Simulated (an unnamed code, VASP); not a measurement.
# Cross-check of SmAu between VASP and the unnamed code, part 2 of 3

Aim: how closely do two programs agree when they are given the same cell, functional and k mesh? The cell is taken from a series of runs on this material, whose earlier steps may have relaxed, scaled, displaced or heated it; both programs get it as it stands.

VASP 6.6.1 and the unnamed code.

So far: The starting structure; the unnamed code: relaxation of cell and atoms, PBEsol.

In doubt: a part-filled 4f shell, where there is one, can sit in one of many states (step 2), so energies may not be the lowest and differences between runs may mislead.

### 3. VASP: relaxation of cell and atoms, PBEsol

Level of this step: PBEsol, spin-polarised from a ferromagnetic start; plane waves and PAW (Sm, Au) (VASP).

The same cell, functional, mesh and smearing now go to VASP, with its own data sets.

Lines of VASP's logs that name or quote its potential files are left out.

Contents of INCAR:

```
SYSTEM = SmAu
PREC = Accurate
ENCUT = 600
EDIFF = 1E-07
NELM = 200
ISMEAR = 0
SIGMA = 0.15
LREAL = .FALSE.
ALGO = Normal
GGA = PS
NBANDS = 24
ISPIN = 2
MAGMOM = 5.68 0.05
LASPH = .TRUE.
LMAXMIX = 6
AMIX = 0.2
BMIX = 1E-04
AMIX_MAG = 0.8
BMIX_MAG = 1E-04
LORBIT = 11
LWAVE = .FALSE.
LCHARG = .FALSE.
ISIF = 3
IBRION = 2
NSW = 80
EDIFFG = -0.005
GGA_COMPAT = .FALSE.
NELMIN = 4
KPAR = 2
```

Contents of POSCAR:

```
SmAu
1.0
    3.6432700000      0.0000000000      0.0000000000
    0.0000000000      3.6432700000      0.0000000000
    0.0000000000      0.0000000000      3.6432700000
Sm Au
1 1
Direct
    0.5000000000      0.5000000000      0.5000000000
    0.0000000000      0.0000000000      0.0000000000
```

Contents of KPOINTS:

```
Automatic mesh
0
Gamma
12 12 12
0 0 0
```

Potentials, in the order of the species: Sm and Au (PBE family, release 64).

Launch:

```bash
> mpirun -np 2 vasp_std
```

Numbers of over 12 decimals in the logs are rounded to 6 here.

What it wrote:

```text
[banner, memory and clock lines left out]
running    2 mpi-ranks, on    1 nodes
 distrk:  each k-point on    1 cores,    2 groups
 distr:  one band on    1 cores,    1 groups

 POSCAR found type information on POSCAR SmAu
 POSCAR found :  2 types and       2 ions
|                                                                             |
|               ----> ADVICE to this user running VASP <----                  |
|                                                                             |
|     You enforced a specific xc type in the INCAR file but a different       |
|     [... a line on the potential file left out ...]
|     I HOPE YOU KNOW WHAT YOU ARE DOING!                                     |
|                                                                             |

 LDA part: xc-table for (Slater+PW92), standard interpolation
 POSCAR, INCAR and KPOINTS ok, starting setup
 FFT: planning ... GRIDC
 FFT: planning ... GRID_SOFT
 FFT: planning ... GRID
 WAVECAR not read
 entering main loop
       N       E                     dE             d eps       ncg     rms          rms(c)
DAV:   1     0.169147543272E+03    0.16915E+03   -0.11096E+04 11480   0.517E+03
DAV:   2     0.652440594873E+01   -0.16262E+03   -0.13969E+03 12008   0.430E+02
DAV:   3    -0.123440469611E+02   -0.18868E+02   -0.18295E+02 13192   0.107E+02
DAV:   4    -0.141719893669E+02   -0.18279E+01   -0.17522E+01 14776   0.241E+01
DAV:   5    -0.143057039722E+02   -0.13371E+00   -0.12546E+00 12456   0.637E+00    0.372E+01
DAV:   6    -0.155823697955E+02   -0.12767E+01   -0.49651E+00 12944   0.401E+01    0.292E+01
DAV:   7    -0.157036196948E+02   -0.12125E+00   -0.44768E+00  9056   0.412E+01    0.201E+01
DAV:   8    -0.151697668838E+02    0.53385E+00   -0.24401E+00 10368   0.299E+01    0.145E+01
DAV:   9    -0.152083008106E+02   -0.38534E-01   -0.15897E-01 13592   0.384E+00    0.966E+00
DAV:  10    -0.151147531105E+02    0.93548E-01   -0.88605E-02 12048   0.699E+00    0.323E+00
DAV:  11    -0.151211571990E+02   -0.64041E-02   -0.13798E-02 13720   0.108E+00    0.137E+00
DAV:  12    -0.151251546914E+02   -0.39975E-02   -0.28536E-03 14040   0.885E-01    0.633E-01
DAV:  13    -0.151255311568E+02   -0.37647E-03   -0.12033E-03 14184   0.763E-01    0.407E-01
DAV:  14    -0.151253530639E+02    0.17809E-03   -0.43139E-04 14312   0.398E-01    0.193E-01
DAV:  15    -0.151254588305E+02   -0.10577E-03   -0.25383E-04 12624   0.355E-01    0.116E-01
DAV:  16    -0.151254570543E+02    0.17762E-05   -0.17124E-05 14224   0.882E-02    0.486E-02
DAV:  17    -0.151254568764E+02    0.17794E-06   -0.33534E-06 14840   0.331E-02    0.389E-02
DAV:  18    -0.151254558094E+02    0.10669E-05   -0.24111E-06 12952   0.312E-02    0.142E-02
DAV:  19    -0.151254559652E+02   -0.15577E-06   -0.31437E-07 10040   0.142E-02    0.570E-03
DAV:  20    -0.151254559561E+02    0.90763E-08   -0.11750E-07  7000   0.706E-03
   1 F= -.15125456E+02 E0= -.15070901E+02  d E =-.151255E+02  mag=     6.0096
 curvature:   0.00 expect dE= 0.000E+00 dE for cont linesearch  0.000E+00
 trial: gam= 0.00000 g(F)=  0.000E+00 g(S)=  0.611E-04 ort = 0.000E+00 (trialstep = 0.100E+01)
 search vector abs. value=  0.611E-04
 bond charge predicted
       N       E                     dE             d eps       ncg     rms          rms(c)
DAV:   1    -0.151336257400E+02   -0.81698E-02   -0.23102E-02 10808   0.202E+00    0.185E+00
DAV:   2    -0.151782421564E+02   -0.44616E-01   -0.89371E-02  8656   0.820E+00    0.476E+00
DAV:   3    -0.151254080580E+02    0.52834E-01   -0.41623E-02  9184   0.609E+00    0.202E-01
DAV:   4    -0.151255636067E+02   -0.15555E-03   -0.25849E-03 12392   0.522E-01    0.177E-01
DAV:   5    -0.151254998335E+02    0.63773E-04   -0.17225E-04 14864   0.182E-01    0.669E-02
DAV:   6    -0.151254927901E+02    0.70434E-05   -0.73220E-06 14016   0.190E-02    0.549E-02
DAV:   7    -0.151254716930E+02    0.21097E-04   -0.36798E-05 14384   0.294E-02    0.295E-02
DAV:   8    -0.151254704095E+02    0.12835E-05   -0.76117E-06 15152   0.191E-02    0.239E-02
DAV:   9    -0.151254710874E+02   -0.67788E-06   -0.10421E-06 13160   0.156E-02    0.186E-02
DAV:  10    -0.151254727190E+02   -0.16316E-05   -0.54974E-06 14640   0.119E-02    0.867E-03
DAV:  11    -0.151254729567E+02   -0.23771E-06   -0.68322E-07 13608   0.772E-03    0.329E-03
DAV:  12    -0.151254729920E+02   -0.35333E-07   -0.10276E-07  8648   0.287E-03
   2 F= -.15125473E+02 E0= -.15070975E+02  d E =-.170359E-04  mag=     6.0085
 trial-energy change:   -0.000017  1 .order   -0.000014   -0.000061    0.000034
 step:   0.6894(harm=  0.6421)  dis= 0.00000  next Energy=   -15.125478 (dE=-0.222E-04)
 bond charge predicted
       N       E                     dE             d eps       ncg     rms          rms(c)
DAV:   1    -0.151262629081E+02   -0.78995E-03   -0.22246E-03 10752   0.628E-01    0.568E-01
DAV:   2    -0.151308211069E+02   -0.45582E-02   -0.78706E-03  8736   0.253E+00    0.162E+00
DAV:   3    -0.151254700664E+02    0.53510E-02   -0.42858E-03  9280   0.191E+00    0.553E-02
DAV:   4    -0.151254834885E+02   -0.13422E-04   -0.24047E-04 11840   0.113E-01    0.425E-02
DAV:   5    -0.151254802103E+02    0.32783E-05   -0.14034E-05 14296   0.370E-02    0.236E-02
DAV:   6    -0.151254795164E+02    0.69387E-06   -0.56391E-07 12576   0.493E-03    0.193E-02
DAV:   7    -0.151254776361E+02    0.18803E-05   -0.22360E-06 12752   0.900E-03    0.117E-02
DAV:   8    -0.151254770819E+02    0.55418E-06   -0.10822E-06 14960   0.671E-03    0.709E-03
DAV:   9    -0.151254770463E+02    0.35597E-07   -0.30675E-07  9376   0.279E-03
   3 F= -.15125477E+02 E0= -.15070959E+02  d E =-.210902E-04  mag=     6.0089
 curvature:  -0.32 expect dE=-0.267E-06 dE for cont linesearch -0.267E-06
 trial: gam= 0.00000 g(F)=  0.894E-67 g(S)=  0.846E-06 ort =-0.719E-05 (trialstep = 0.938E+00)
 search vector abs. value=  0.846E-06
 reached required accuracy - stopping structural energy minimisation
```

From OUTCAR (step 3):

```text
ion  position               nearest neighbor table
   1  0.500  0.500  0.500-   2 3.16   2 3.16   2 3.16   2 3.16   2 3.16   2 3.16   2 3.16   2 3.16

  LATTYP: Found a simple cubic cell.
 ALAT       =     3.6432700000

 Subroutine GETGRP returns: Found 48 space group operations
 (whereof 48 operations were pure point group operations)

The static configuration has the point symmetry O_h .

 Found     84 irreducible k-points:

   k-points           NKPTS =     84   k-points in BZ     NKDIM =     84   number of bands    NBANDS=     24

   dimension x,y,z NGX =    30 NGY =   30 NGZ =   30
   dimension x,y,z NGXF=    60 NGYF=   60 NGZF=   60

   ENCUT  =  600.0 eV  44.10 Ry    6.64 a.u.   7.28  7.28  7.28*2*pi/ulx,y,z

   NELECT =      27.0000    total number of electrons

 k-points in reciprocal lattice and weights: Automatic mesh
   0.00000000  0.00000000  0.00000000       0.001
   0.08333333  0.00000000  0.00000000       0.003
   0.16666667  0.00000000  0.00000000       0.003
   0.25000000  0.00000000  0.00000000       0.003
   0.33333333  0.00000000  0.00000000       0.003
   0.41666667  0.00000000  0.00000000       0.003
   0.50000000  0.00000000  0.00000000       0.002
   0.08333333  0.08333333  0.00000000       0.007
   0.16666667  0.08333333  0.00000000       0.014
[...]
0.50000000  0.50000000  0.41666667       0.003
   0.50000000  0.50000000  0.50000000       0.001

 average (electrostatic) potential at core
       1 -38.3811       2 -68.2569

 E-fermi :   5.5791

 spin component 1
 k-point     1 :       0.0000    0.0000    0.0000
  band No.  band energies     occupation
    ...
     13       5.2810      0.99753
     14       5.2810      0.99753
     15       5.4461      0.89499
     16       5.4461      0.89497
     17       5.4461      0.89497
     18       6.6937      0.00000
     19       6.6937      0.00000
     20      11.0478      0.00000
     21      11.0478      0.00000
     22      11.0478      0.00000
    ...

 k-point     2 :       0.0833    0.0000    0.0000
  band No.  band energies     occupation
    ...
     13       5.2886      0.99692
     14       5.2886      0.99692
     15       5.4475      0.89271
     16       5.4535      0.88189
     17       5.4535      0.88187
     18       6.6421      0.00000
     19       6.7132      0.00000
     20      10.2729      0.00000
     21      10.2729      0.00000
     22      11.0098      0.00000
    ...

 k-point     3 :       0.1667    0.0000    0.0000
  band No.  band energies     occupation
    ...
     13       5.3112      0.99422
     14       5.3112      0.99422
     15       5.4520      0.88454
     16       5.4733      0.84068
     17       5.4733      0.84065
     18       6.4988      0.00000
     19       6.6367      0.00000
     20       9.3177      0.00000
     21       9.3177      0.00000
     22      10.5914      0.00000
    ...

 k-point     4 :       0.2500    0.0000    0.0000
  band No.  band energies     occupation
    ...
     13       5.3480      0.98533
     14       5.3480      0.98533
     15       5.4618      0.86567
     16       5.5003      0.77133
     17       5.5003      0.77131
     18       6.1637      0.00000
     19       6.2961      0.00000
     20       8.4962      0.00000
     21       8.4962      0.00000
     22      10.3811      0.00000
    ...

 k-point     5 :       0.3333    0.0000    0.0000
  band No.  band energies     occupation
    ...
     14       5.3947      0.95897
     15       5.4797      0.82563
     16       5.5130      0.73338
     17       5.5279      0.68524
     18       5.5279      0.68521
     19       6.0806      0.00000
     20       7.8584      0.00000
     21       7.8584      0.00000
     22      10.6270      0.00000
     23      10.8794      0.00000
    ...

 k-point     6 :       0.4167    0.0000    0.0000
  band No.  band energies     occupation
    ...
     14       5.4379      0.90841
     15       5.4379      0.90839
     16       5.5066      0.75291
     17       5.5507      0.60550
     18       5.5507      0.60546
     19       5.9059      0.00103
     20       7.4450      0.00000
     21       7.4450      0.00000
     22      10.5253      0.00000
     23      11.7030      0.00000
    ...

  Total        0.0034186      0.0034186      0.0034186      0.0000000      0.0000000     -0.0000000
  in kB        0.1134280      0.1134280      0.1134280      0.0000000      0.0000000     -0.0000000
  external PRESSURE =       0.1134280 kB  Pullay stress =       0.0000000 kB

  energy-cutoff  :      600.00
  volume of cell :       48.29
      direct lattice vectors                 reciprocal lattice vectors
     3.641508957 -0.000000000 -0.000000000     0.274611435  0.000000000 -0.000000000
    -0.000000000  3.641508957  0.000000000     0.000000000  0.274611435 -0.000000000
     0.000000000  0.000000000  3.641508957     0.000000000  0.000000000  0.274611435

 POSITION                                       TOTAL-FORCE (eV/Angst)
 -----------------------------------------------------------------------------------
      1.82075      1.82075      1.82075        -0.000000      0.000000      0.000000
      0.00000      0.00000      0.00000         0.000000      0.000000      0.000000
 -----------------------------------------------------------------------------------
    total drift:                                0.000000      0.000000      0.000000

  FREE ENERGIE OF THE ION-ELECTRON SYSTEM (eV)
  ---------------------------------------------------
  free  energy   TOTEN  =       -15.1254770463 eV

  energy  without entropy=      -15.0164414538  energy(sigma->0) =      -15.07095925

 reached required accuracy - stopping structural energy minimisation

 total charge
# of ion       s       p       d       f       tot
--------------------------------------------------
    1        2.049   5.628   0.405   5.515  13.597
    2        0.782   0.271   8.658   0.000   9.711
--------------------------------------------------
tot          2.831   5.900   9.062   5.515  23.308

 magnetization (x)
# of ion       s       p       d       f       tot
--------------------------------------------------
    1       -0.005  -0.070   0.099   5.477   5.502
    2       -0.012   0.052  -0.003   0.000   0.037
--------------------------------------------------
tot         -0.017  -0.018   0.096   5.477   5.539

[... 6 further parts left out ...]
```

Without U or exact exchange, f electrons of an open shell come out too delocalised.

### 4. Differences

Known differences besides the potentials themselves: VASP starts from the moments at which the unnamed code ended; the data sets hold 35 valence electrons in the unnamed code (on its default PAW (the set named soft_2) files) and 27 in VASP; the cutoff is 420 eV in the unnamed code and 600 eV in VASP; the unnamed code makes its cores anew for this functional, VASP keeps those of its PBE data sets; the unnamed code adds a Pulay correction to the stress that steers its cell, VASP none; site moments are counted in spheres of each program's own size. Total energies have different zeros and are not compared.

The two programs side by side:

```tsv
quantity	unnamed code	VASP	difference
volume (Å³)	48.38	48.29	+0.19 %
edge a after relaxation, in the typed setting (Å)	3.644	3.642	+0.07 %
total moment (μB)	6.02	6.01	+0.01
moment on Sm1 (μB)	5.68	5.50	+0.18
moment on Au2 (μB)	0.05	0.04	+0.02
```

(Part 2 of 3 ends here.)

[Lines on the potential files, build, host, timing and source positions are cut from VASP's logs without a mark.]

[Logs are printed without paths, hosts, clocks, repeated set-up lines and the standing remarks that a program may print on its own settings, such as how far it seeks lower states.]

[Hosts, paths, dates, database ids (printed as entryN), source tags and the programs' standing remarks are cut or masked in the printed files.]

[VASP runs that did not converge can be left out without a line of their own.]
